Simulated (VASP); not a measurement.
# YVO4 (I4_1/amd) in VASP: single point with PBEsol

Aim: the single point of YVO4 with PBEsol.

Program: VASP 6.6.1. These are calculated values, not measurements. Logs are shortened: lines on timing, memory, paths and dates and some standing lists are left out, and cuts for length are marked.

## Step 1: The cell of the first run

The structure is tetragonal, space group I4_1/amd (No. 141). Conventional cell: a = 7.108 Å, b = 7.108 Å, c = 6.239 Å, α = 90.00°, β = 90.00°, γ = 90.00°. Y (site symmetry -4m2) has 8 O at 2.29 to 2.42 Å and 2 V at 3.12 Å within 3.2 Å. Within 2.3 Å of V (site symmetry -4m2) lie 4 O at 1.71 Å. O (site symmetry m) has 1 V at 1.71 Å and 1 Y at 2.29 Å within 2.3 Å.

## Step 2: Single point, PBEsol

Input file INCAR:

```
SYSTEM = YVO4
PREC     = Accurate       ! precision mode
ENCUT    = 520            ! plane-wave cutoff, eV
EDIFF    = 1E-6           ! SCF threshold, eV
ISMEAR   = 0              ! smearing method
SIGMA    = 0.02           ! smearing width, eV
LREAL    = .FALSE.        ! projectors in reciprocal space
LASPH    = .TRUE.         ! aspherical terms in the spheres
NELM     = 100            ! most SCF steps
ALGO     = Normal         ! electronic algorithm
ISIF     = 2              ! what is computed and relaxed
LWAVE    = .FALSE.        ! write WAVECAR
LCHARG   = .TRUE.         ! write CHGCAR
GGA      = PS             ! functional
LELF     = .TRUE.         ! ELF
LVHAR    = .TRUE.       
NBANDS   = 60             ! bands
```

Input file KPOINTS:

```
Automatic mesh
0
G
  6 6 6
  0 0 0
```

Input file POSCAR:

```
YVO4
1.0
   -3.5541074002      3.5541074002      3.1196754132
    3.5541074002     -3.5541074002      3.1196754132
    3.5541074002      3.5541074002     -3.1196754132
Y V O
2 2 8
Direct
    0.0000000000      0.0000000000      0.0000000000
    0.7500000000      0.2500000000      0.5000000000
    0.5000000000      0.5000000000      0.0000000000
    0.2500000000      0.7500000000      0.5000000000
    0.0751923972      0.7598172647      0.6846248674
    0.5098172647      0.3251923972      0.1846248674
    0.1405675298      0.3251923972      0.8153751326
    0.0751923972      0.3905675298      0.3153751326
    0.6094324702      0.9248076028      0.6846248674
    0.6748076028      0.8594324702      0.1846248674
    0.6748076028      0.4901827353      0.8153751326
    0.2401827353      0.9248076028      0.3153751326
```

Potentials or basis: VASP PAW PBE potentials, release 64 (Y_sv, V_sv, O).

Started as:

```
cat potpaw_PBE.64/Y_sv/POTCAR potpaw_PBE.64/V_sv/POTCAR potpaw_PBE.64/O/POTCAR > POTCAR
mpirun -np 1 vasp_std > vasp.out
```

OUTCAR:

```text
SYSTEM = YVO4
   PREC = Accurate
   ENCUT = 520
   EDIFF = 1E-6
   ISMEAR = 0
   LREAL = .FALSE.
   LASPH = .TRUE.
   NELM = 100
   ISIF = 2
   GGA = PS

 ion  position               nearest neighbor table
   1  0.000  0.000  0.000-   5 2.29  12 2.29   9 2.29   8 2.29  10 2.42   7 2.42   6 2.42  11 2.42
                             3 3.12   3 3.12   2 3.88   2 3.88   2 3.88   2 3.88
   2  0.750  0.250  0.500-   6 2.29  11 2.29  10 2.29   7 2.29   8 2.42   9 2.42   5 2.42  12 2.42
                             4 3.12   4 3.12   1 3.88   1 3.88   1 3.88   1 3.88
   3  0.500  0.500  0.000-   7 1.71  10 1.71   6 1.71  11 1.71   1 3.12   1 3.12
   4  0.250  0.750  0.500-   8 1.71   9 1.71   5 1.71  12 1.71   2 3.12   2 3.12
   5  0.075  0.760  0.685-   4 1.71   1 2.29   2 2.42
   6  0.510  0.325  0.185-   3 1.71   2 2.29   1 2.42
   7  0.141  0.325  0.815-   3 1.71   2 2.29   1 2.42
   8  0.075  0.391  0.315-   4 1.71   1 2.29   2 2.42
   9  0.609  0.925  0.685-   4 1.71   1 2.29   2 2.42
  10  0.675  0.859  0.185-   3 1.71   2 2.29   1 2.42
  11  0.675  0.490  0.815-   3 1.71   2 2.29   1 2.42
  12  0.240  0.925  0.315-   4 1.71   1 2.29   2 2.42

  LATTYP: Found a body centered tetragonal cell.
 ALAT       =     7.1082148004
 C/A-ratio  =     0.8777662186

  Lattice vectors:

 A1 = (  -3.5541074002,   3.5541074002,   3.1196754132)
 A2 = (   3.5541074002,  -3.5541074002,   3.1196754132)
 A3 = (   3.5541074002,   3.5541074002,  -3.1196754132)

Analysis of symmetry for initial positions (statically):
=====================================================================
 Subroutine PRICEL returns:
 Original cell was already a primitive cell.

 Routine SETGRP: Setting up the symmetry group for a
 body centered tetragonal supercell.

 Subroutine GETGRP returns: Found 16 space group operations
 (whereof  8 operations were pure point group operations)
 out of a pool of 16 trial point group operations.

The static configuration has the point symmetry D_2d.
 The point group associated with its full space group is D_4h.

Analysis of symmetry for dynamics (positions and initial velocities):
=====================================================================
 Subroutine PRICEL returns:
 Original cell was already a primitive cell.

 Routine SETGRP: Setting up the symmetry group for a
 body centered tetragonal supercell.

 Subroutine GETGRP returns: Found 16 space group operations
 (whereof  8 operations were pure point group operations)
 out of a pool of 16 trial point group operations.

The dynamic configuration has the point symmetry D_2d.
 The point group associated with its full space group is D_4h.

 Subroutine INISYM returns: Found 16 space group operations
 (whereof  8 operations are pure point group operations),
 and found     1 'primitive' translations

----------------------------------------------------------------------------------------

                                     Primitive cell

  volume of cell :     157.6270

  direct lattice vectors                    reciprocal lattice vectors
    -3.554107400  3.554107400  3.119675413     0.000000000  0.140682299  0.160273084
     3.554107400 -3.554107400  3.119675413     0.140682299  0.000000000  0.160273084
     3.554107400  3.554107400 -3.119675413     0.140682299  0.140682299  0.000000000

  length of vectors
     5.915719188  5.915719188  5.915719188     0.213257991  0.213257991  0.198954815

  position of ions in fractional coordinates (direct lattice)
     0.000000000  0.000000000  0.000000000
     0.750000000  0.250000000  0.500000000
     0.500000000  0.500000000  0.000000000
     0.250000000  0.750000000  0.500000000
     0.075192397  0.759817265  0.684624867
     0.509817265  0.325192397  0.184624867
     0.140567530  0.325192397  0.815375133
     0.075192397  0.390567530  0.315375133
     0.609432470  0.924807603  0.684624867
     0.674807603  0.859432470  0.184624867
     0.674807603  0.490182735  0.815375133
     0.240182735  0.924807603  0.315375133

  ion indices of the primitive-cell ions
   primitive index   ion index
                 1           1
                 2           2
                 3           3
                 4           4
                 5           5
                 6           6
                 7           7
                 8           8
                 9           9
                10          10
                11          11
                12          12

----------------------------------------------------------------------------------------

 KPOINTS: Automatic mesh

Automatic generation of k-mesh.
 Grid dimensions read from file:
 generate k-points for:    6    6    6

 Generating k-lattice:

  Cartesian coordinates                     Fractional coordinates (reciprocal lattice)
     0.000000000  0.023447050  0.026712181     0.166666667  0.000000000 -0.000000000
     0.023447050  0.000000000  0.026712181     0.000000000  0.166666667 -0.000000000
     0.023447050  0.023447050  0.000000000     0.000000000  0.000000000  0.166666667

  Length of vectors
     0.035542999  0.035542999  0.033159136

  Shift w.r.t. Gamma in fractional coordinates (k-lattice)
     0.000000000  0.000000000  0.000000000

 Subroutine IBZKPT returns following result:
 ===========================================

 Found     30 irreducible k-points:

 Following reciprocal coordinates:
            Coordinates               Weight
  0.000000  0.000000  0.000000      1.000000
  0.166667 -0.000000  0.000000      8.000000
  0.333333 -0.000000  0.000000      8.000000
  0.500000 -0.000000  0.000000      4.000000
  0.166667  0.166667  0.000000      8.000000
  0.333333  0.166667  0.000000     16.000000
[... 16 lines left out ...]
 -0.333333 -0.333333  0.166667      8.000000
 -0.166667 -0.333333  0.166667      8.000000
 [... further k-points ...]
   k-points           NKPTS =     30   k-points in BZ     NKDIM =     30   number of bands    NBANDS=     60
   number of dos      NEDOS =    301   number of ions     NIONS =     12
   total plane-waves  NPLWV = 110592
   dimension x,y,z NGX =    48 NGY =   48 NGZ =   48
   dimension x,y,z NGXF=    96 NGYF=   96 NGZF=   96
   ions per type =               2   2   8
   NGX,Y,Z   is equivalent  to a cutoff of  13.49, 13.49, 13.49 a.u.
   NGXF,Y,Z  is equivalent  to a cutoff of  26.98, 26.98, 26.98 a.u.
 SYSTEM =  YVO4
   PREC   = accura    normal or accurate (medium, high low for compatibility)
   ISTART =      0    job   : 0-new  1-cont  2-samecut
   ICHARG =      2    charge: 1-file 2-atom 10-const
   ISPIN  =      1    spin polarized calculation?
   LNONCOLLINEAR =      F non collinear calculations
   LSORBIT =      F    spin-orbit coupling
   LASPH  =      T    aspherical Exc in radial PAW
   ENCUT  =  520.0 eV  38.22 Ry    6.18 a.u.  11.00 11.00 11.00*2*pi/ulx,y,z
   NELM   =    100;   NELMIN=  2; NELMDL= -5     # of ELM steps
   EDIFF  = 0.1E-05   stopping-criterion for ELM
   LREAL  =      F    real-space projection
   EDIFFG = 0.1E-04   stopping-criterion for IOM
   NSW    =      0    number of steps for IOM
   IBRION =     -1    ionic relax: 0-MD 1-quasi-New 2-CG
   NFREE  =      0    steps in history (QN), initial steepest desc. (CG)
   ISIF   =      2    stress and relaxation
   ISYM   =      2    0-nonsym 1-usesym 2-fastsym
   POTIM  = 0.5000    time-step for ionic-motion
   TEBEG  =    0.0;   TEEND  =   0.0 temperature during run
   PSTRESS=    0.0 pullay stress
   NELECT =      96.0000    total number of electrons
   NUPDOWN=      -1.0000    fix difference up-down
   EMIN   =  10.00;   EMAX   =-10.00  energy-range for DOS
   EFERMI =   0.00;   METHOD = LEGACY
   ISMEAR =     0;   SIGMA  =   0.02  broadening in eV -4-tet -1-fermi 0-gaus
   EFERMI_NEDOS =   21; number of points for ismear=-14 and -15
   IALGO  =     38    algorithm
   IMIX   =      4    mixing-type and parameters
     AMIX     =   0.40;   BMIX     =  1.00
     AMIX_MAG =   1.60;   BMIX_MAG =  1.00
  volume/ion in A,a.u.               =      13.14        88.64
  Fermi-wavevector in a.u.,A,eV,Ry     =   1.387677  2.622329 26.200027  1.925648
  Thomas-Fermi vector in A             =   2.511875
   LORBIT       =      0    0 simple, 1 ext, 2 COOP (PROOUT), +10 PAW based schemes
   GGA     = PS    functional components
   LHFCALC =     F    Hartree Fock is set to
   AEXX    =    0.0000 exact exchange contribution
   IVDW    =     0    specifies the selected vdW correction
   LEPSILON=     F    determine dielectric tensor
   LRPA    =     F    only Hartree local field effects (RPA)
 non-spin polarized calculation
 Gauss-broadening in eV      SIGMA  =   0.02
  energy-cutoff  :      520.00
  volume of cell :      157.63
 maximum number of plane-waves:      4280
 NGX is ok and might be reduce to    48
   NGX = 21   NGY = 21   NGZ = 21

 number of electron      96.0000007 magnetization

 Free energy of the ion-electron system (eV)
  ---------------------------------------------------
  ext. energy  EPLUGINS =         0.00000000
  ---------------------------------------------------
  free energy    TOTEN  =      -111.55332732 eV

  energy without entropy =     -111.55332732  energy(sigma->0) =     -111.55332732

 E-fermi :   1.4682     XC(G=0): -10.5221

 val. band max:        1.3357527069   @ k =   0.0000   0.0000   0.0000
 cond. band min:       4.2451536332   @ k =   0.0000   0.0000   0.0000
 fundamental gap:      2.9094009264
 Fermi energy:         1.4681685904

 k-point     1 :       0.0000    0.0000    0.0000
  band No.  band energies     occupation
      1     -61.9566      2.00000
      2     -61.9560      2.00000
      3     -38.1822      2.00000
      4     -38.1556      2.00000
      5     -36.1851      2.00000
      6     -36.1849      2.00000
[... 52 lines left out ...]
     59       7.6506      0.00000
     60       8.5359      0.00000

 k-point     2 :       0.1667   -0.0000    0.0000
  band No.  band energies     occupation
      1     -61.9566      2.00000
      2     -61.9560      2.00000
      3     -38.1815      2.00000
      4     -38.1574      2.00000
      5     -36.1841      2.00000
      6     -36.1840      2.00000
[... 52 lines left out ...]
     59       7.9980      0.00000
     60       8.5953      0.00000

 k-point     3 :       0.3333   -0.0000    0.0000
  band No.  band energies     occupation
      1     -61.9565      2.00000
      2     -61.9561      2.00000
      3     -38.1796      2.00000
      4     -38.1616      2.00000
      5     -36.1826      2.00000
      6     -36.1820      2.00000
[... 1312 lines left out ...]
     59       8.5536      0.00000
     60       8.6650      0.00000

 k-point    24 :      -0.1667   -0.3333    0.1667
  band No.  band energies     occupation
      1     -61.9565      2.00000
      2     -61.9561      2.00000
      3     -38.1804      2.00000
      4     -38.1619      2.00000
      5     -36.1820      2.00000
      6     -36.1808      2.00000
[... 52 lines left out ...]
     59       8.6334      0.00000
     60       8.6927      0.00000

 [... further k-points ...]

------------------------ aborting loop because EDIFF is reached ----------------------------------------

  FORCE on cell =-STRESS in cart. coord.  units (eV):
  Direction    XX          YY          ZZ          XY          YZ          ZX
  --------------------------------------------------------------------------------------
  -------------------------------------------------------------------------------------
  Total        0.4097865      0.4097865      0.7272669      0.0000000      0.0000000      0.0000000
  in kB        4.1652184      4.1652184      7.3922034      0.0000000      0.0000000      0.0000000
  external PRESSURE =       5.2408801 kB  Pullay stress =       0.0000000 kB

 VOLUME and BASIS-vectors are now :
 -----------------------------------------------------------------------------
  energy-cutoff  :      520.00
  volume of cell :      157.63
      direct lattice vectors                 reciprocal lattice vectors
    -3.554107400  3.554107400  3.119675413     0.000000000  0.140682299  0.160273084
     3.554107400 -3.554107400  3.119675413     0.140682299  0.000000000  0.160273084
     3.554107400  3.554107400 -3.119675413     0.140682299  0.140682299  0.000000000

 POSITION                                       TOTAL-FORCE (eV/Angst)
 -----------------------------------------------------------------------------------
      0.00000      0.00000      0.00000        -0.000000      0.000000     -0.000000
     -0.00000      3.55411      1.55984        -0.000000      0.000000     -0.000000
      0.00000      0.00000      3.11968        -0.000000      0.000000     -0.000000
      3.55411     -0.00000      1.55984        -0.000000      0.000000     -0.000000
      4.86646     -0.00000      0.46915         0.113108      0.000000     -0.085682
     -0.00000      1.31235      2.02899        -0.000000      0.113108     -0.085682
      3.55411      2.24175     -1.09069        -0.000000     -0.113108     -0.085682
      2.24175      0.00000      0.46915        -0.113108     -0.000000     -0.085682
      3.55411      1.31235      2.65052        -0.000000      0.113108      0.085682
      1.31235      0.00000      4.21036         0.113108      0.000000      0.085682
      2.24175      3.55411      1.09069        -0.113108      0.000000      0.085682
      3.55411     -1.31235      2.65052        -0.000000     -0.113108      0.085682
 -----------------------------------------------------------------------------------
    total drift:                                0.000000      0.000000     -0.000000

  FREE ENERGIE OF THE ION-ELECTRON SYSTEM (eV)
  ---------------------------------------------------
  free  energy   TOTEN  =      -111.5533273155 eV

  energy  without entropy=     -111.5533273155  energy(sigma->0) =     -111.55332732
```

Run time: 10 min. Hardware: 1 thread of AMD EPYC 7R13, shared host; peak memory 0.45 GiB.

What came out:

```
Free energy            : -111.5533 eV
Pressure               : 0.5 GPa
Largest force          : 0.142 eV/Å
Band gap on the k mesh : 2.91 eV
```

Forces on the atoms (eV/Å):
```
Y    0.000  0.000  0.000
Y    0.000  0.000  0.000
V    0.000  0.000  0.000
V    0.000  0.000  0.000
O    0.113  0.000 -0.086
O    0.000  0.113 -0.086
O    0.000 -0.113 -0.086
O   -0.113  0.000 -0.086
O    0.000  0.113  0.086
O    0.113  0.000  0.086
O   -0.113  0.000  0.086
O    0.000 -0.113  0.086
```

Caveat: the PAW data sets were made with another functional, which shifts forces and pressure a little. A k mesh can miss the band edges.
